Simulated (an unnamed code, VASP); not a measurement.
# Cross-check of Te2Mo between VASP and the unnamed code, part 2 of 2

Aim: how closely do two programs agree when they are given the same cell, functional and k mesh? The cell is taken from a series of runs on this material, whose earlier steps may have relaxed, scaled, displaced or heated it; both programs get it as it stands. Other levels of theory on this material are compared in a session of their own.

VASP 6.6.1 and the unnamed code.

So far: The starting structure; VASP: single point, r2SCAN; the unnamed code: single point, r2SCAN; Side by side.

## (5) VASP: single point, PBE, spin-orbit coupling

Level of this step: PBE, spin-orbit coupling, no spin polarisation; plane waves and PAW (Te, Mo_sv) (VASP).

A single point takes one fixed geometry, so differences don't come from the geometry; what else differs is listed under the comparison.

INCAR

```
SYSTEM = Te2Mo
PREC = Accurate
ENCUT = 400
EDIFF = 1E-06
NELM = 200
ISMEAR = 0
SIGMA = 0.01
LREAL = .FALSE.
ALGO = Normal
GGA = PE
LNONCOLLINEAR = .TRUE.
MAGMOM = 0 0 0 0 0 0 0 0 0
NBANDS = 38
GGA_COMPAT = .FALSE.
LASPH = .TRUE.
LSORBIT = .TRUE.
LMAXMIX = 4
LORBIT = 11
LWAVE = .FALSE.
LCHARG = .FALSE.
ISIF = 2
EFERMI = MIDGAP
KPAR = 2
```

POSCAR

```
Te2Mo
1.0
    3.5554659682     -0.0000000029      0.0000000000
   -1.7777329816      3.0791238522      0.0000000000
    0.0000000000      0.0000000000     18.6100000000
Te Mo
2 1
Direct
    0.0000000000      1.0000000000      0.5971223416
    0.0000000000      1.0000000000      0.4028776584
    0.6666666667      0.3333333333      0.5000000000
```

KPOINTS

```
Automatic mesh
0
Gamma
9 9 1
0 0 0
```

Potentials, in the order of the species: Te and Mo_sv (PBE family, release 64).

Started as:

```bash
$ mpirun -np 2 vasp_ncl
```

Numbers of over 12 decimals in the logs are rounded to 6 here.

Output:

```text
[banner, memory and clock lines left out]
running    2 mpi-ranks, on    1 nodes
[...]
LDA part: xc-table for (Slater+PW92), standard interpolation
 POSCAR, INCAR and KPOINTS ok, starting setup
[...]
entering main loop
       N       E                     dE             d eps       ncg     rms          rms(c)
DAV:   1     0.161167821647E+03    0.16117E+03   -0.11067E+04  1796   0.875E+02
DAV:   2    -0.663297456597E+01   -0.16780E+03   -0.16208E+03  1936   0.220E+02
DAV:   3    -0.186315787187E+02   -0.11999E+02   -0.11785E+02  1856   0.528E+01
DAV:   4    -0.189974803845E+02   -0.36590E+00   -0.36465E+00  1898   0.930E+00
[...]
DAV:  23    -0.183232453731E+02   -0.30027E-05   -0.10642E-07  1070   0.847E-04    0.262E-04
DAV:  24    -0.183232463789E+02   -0.10058E-05   -0.37515E-08  1056   0.502E-04    0.137E-04
DAV:  25    -0.183232465148E+02   -0.13591E-06   -0.58739E-09   914   0.259E-04
   1 F= -.18323247E+02 E0= -.18323247E+02  d E =0.000000E+00  mag=     0.0000     0.0000    -0.0000
```

Hardware: 2 MPI ranks of Intel Xeon Platinum 8259CL at 2.50GHz (Skylake/Cascade Lake), shared host.

OUTCAR, selected parts (step 5):

```text
  Total       -0.0480323     -0.0480323      0.0172524      0.0000000      0.0000000     -0.0000000
  in kB       -0.3777237     -0.3777237      0.1356723      0.0000000      0.0000000     -0.0000000
  external PRESSURE =      -0.2065917 kB  Pullay stress =       0.0000000 kB

 POSITION                                       TOTAL-FORCE (eV/Angst)
 -----------------------------------------------------------------------------------
      0.00000      0.00000     11.11245        -0.000000      0.000000      0.035068
      0.00000      0.00000      7.49755        -0.000000      0.000000     -0.035068
      1.77773      1.02637      9.30500         0.000000     -0.000000      0.000000
 -----------------------------------------------------------------------------------
    total drift:                               -0.000000      0.000000      0.000000

  FREE ENERGIE OF THE ION-ELECTRON SYSTEM (eV)
  ---------------------------------------------------
  free  energy   TOTEN  =       -18.3232465148 eV

  energy  without entropy=      -18.3232465148  energy(sigma->0) =      -18.32324651

 magnetization (x)
# of ion       s       p       d       tot
------------------------------------------
    1       -0.000   0.000   0.000   0.000
    2       -0.000   0.000  -0.000  -0.000
    3        0.000   0.000  -0.000  -0.000
--------------------------------------------------
tot         -0.000   0.000  -0.000  -0.000

 magnetization (y)
# of ion       s       p       d       tot
------------------------------------------
    1        0.000   0.000   0.000   0.000
    2       -0.000  -0.000   0.000  -0.000
    3       -0.000  -0.000   0.000  -0.000
--------------------------------------------------
tot         -0.000  -0.000   0.000   0.000

 magnetization (z)
# of ion       s       p       d       tot
------------------------------------------
    1        0.000   0.000   0.000   0.000
    2        0.000  -0.000   0.000  -0.000
    3        0.000   0.000   0.000   0.000
--------------------------------------------------
tot          0.000   0.000   0.000   0.000

[... 3 further parts left out ...]
[key lines of the parts left out:]
E-fermi :   0.4536
```

## (6) the unnamed code: single point, PBE, spin-orbit coupling

The same cell, functional and mesh now go to the unnamed code, which takes its cutoff from its data sets.

The cell is taken from a series of runs on this material, whose earlier steps may have relaxed, scaled, displaced or heated it; both programs get it as it stands.

input.yaml

```yaml
crystal:
  lattice:
    - [3.5554659682, -2.9e-09, 0.0]
    - [-1.7777329816, 3.0791238522, 0.0]
    - [0.0, 0.0, 18.61]
  atoms:
    - { symbol: Te, position: [0.0, 0.0, 0.5971223416] }
    - { symbol: Te, position: [0.0, 0.0, 0.4028776584] }
    - { symbol: Mo, position: [0.6666666667, 0.3333333333, 0.5] }
kpoints:
  mp_grid: { grid: [9, 9, 1] }
scf:
  occupations: { method: fixed }
hamiltonian:
  xc: pbe
  pseudopotentials: { kind: paw_fr }
magnetization:
  noncollinear: true
  spin_orbit: true
output:
  optics:
    e_range: [0, 12]
    de: 0.05
    sigma: 0.1
    nscf_kmesh: { grid: [15, 15, 1] }
    bands: { spectra_wanted_up_to: 12 }
```

Started as:

```bash
$ dft run input.yaml --threads 4 --pin off --max-ram 8192MiB --backend cpu --events-out ev --progress --plain --runs-dir out
```

Output:

```text
[...]
non-collinear run that drives no moment, with spin-orbit: no starting moment large enough to seed its density (crystal.atoms[].spin), no starting occupations that ask for one, no magnetisation constraint and no magnetic field, so the semilocal B_xc is pinned to zero
Crystal: 3 atoms, lattice volume = 203.737 Å³
Basis set: ecut = 420 eV, 3945 PW (Γ)
[...]
k-point 0: bands = [... 42 lower, 0.7114, 0.7114, 1.0565, 1.0565, 4.1630, 4.1630, 4.4699, 4.4699, ... 6 higher]
  k-point 1: bands = [... 42 lower, 0.7183, 0.7183, 1.0362, 1.0362, 3.8194, 3.8194, 3.8783, 3.8783, ... 6 higher]
  k-point 2: bands = [... 42 lower, 0.5326, 0.5326, 0.8148, 0.8148, 3.0477, 3.0477, 3.5652, 3.5652, ... 6 higher]
  k-point 11: bands = [... 42 lower, -0.2757, -0.2473, 1.3615, 1.5797, 2.5223, 2.5569, 3.3168, 3.3838, ... 6 higher]
[key lines of the parts left out:]
SCF converged after 12 iterations
Magnetization: |M| = 0.0000 μB,  M = (+0.0000, +0.0000, +0.0000) μB
Free energy (F): -18923.320875 eV
Fermi energy:    1.579712 eV
```

Elapsed: 2.2 min, on 4 threads of Intel Xeon Platinum 8375C at 2.90GHz (Ice Lake), shared host; peak memory 2.1 GiB.

## (7) Comparison

What differs besides the data sets and the points named for the pairs above, as far as they apply: spin-orbit coupling enters by fully relativistic files in the unnamed code and inside the spheres in VASP; the data sets hold 46 valence electrons in the unnamed code (on its fully relativistic PAW (standard-fr) files) and 26 in VASP; the cutoff is 420 eV in the unnamed code and 400 eV in VASP. Total energies have different zeros and are not compared.

Compared:

| quantity | unnamed code | VASP | difference |
| --- | --- | --- | --- |
| gap on the k mesh (eV) | 0.943 | 0.944 | -0.001 |

A gap on the mesh is an upper bound, since the band edges may lie between its points. Where the cell holds vacuum, a pressure given here is an average over it and none of the material.

## (8) Summary of results

```yaml
difference_in_gap_on_the_k_mesh_single_point_r2scan: -0.0016 eV
difference_in_gap_on_the_k_mesh_single_point_pbe_spin_orbit_coupling: -0.0011 eV
```

The difference in gap on the k mesh is -0.0016 eV (single point, r2SCAN), within the 0.08 eV picked in this series as the mark of a large difference. The data sets hold unlike numbers of valence electrons (46 in the unnamed code and 26 in VASP), so part of the differences may come from the potentials. 3 further pairs of this series are not shown here. How closely two codes agree says nothing of how well the functional describes the real material.

[Lines on the potential files, build, host, timing and source positions are cut from VASP's logs without a mark.]

[Logs are printed without paths, hosts, clocks, repeated set-up lines and the standing remarks that a program may print on its own settings, such as how far it seeks lower states.]

[Hosts, paths, dates, database ids (printed as entryN), source tags and the programs' standing remarks are cut or masked in the printed files.]

[VASP runs that did not converge can be left out without a line of their own.]
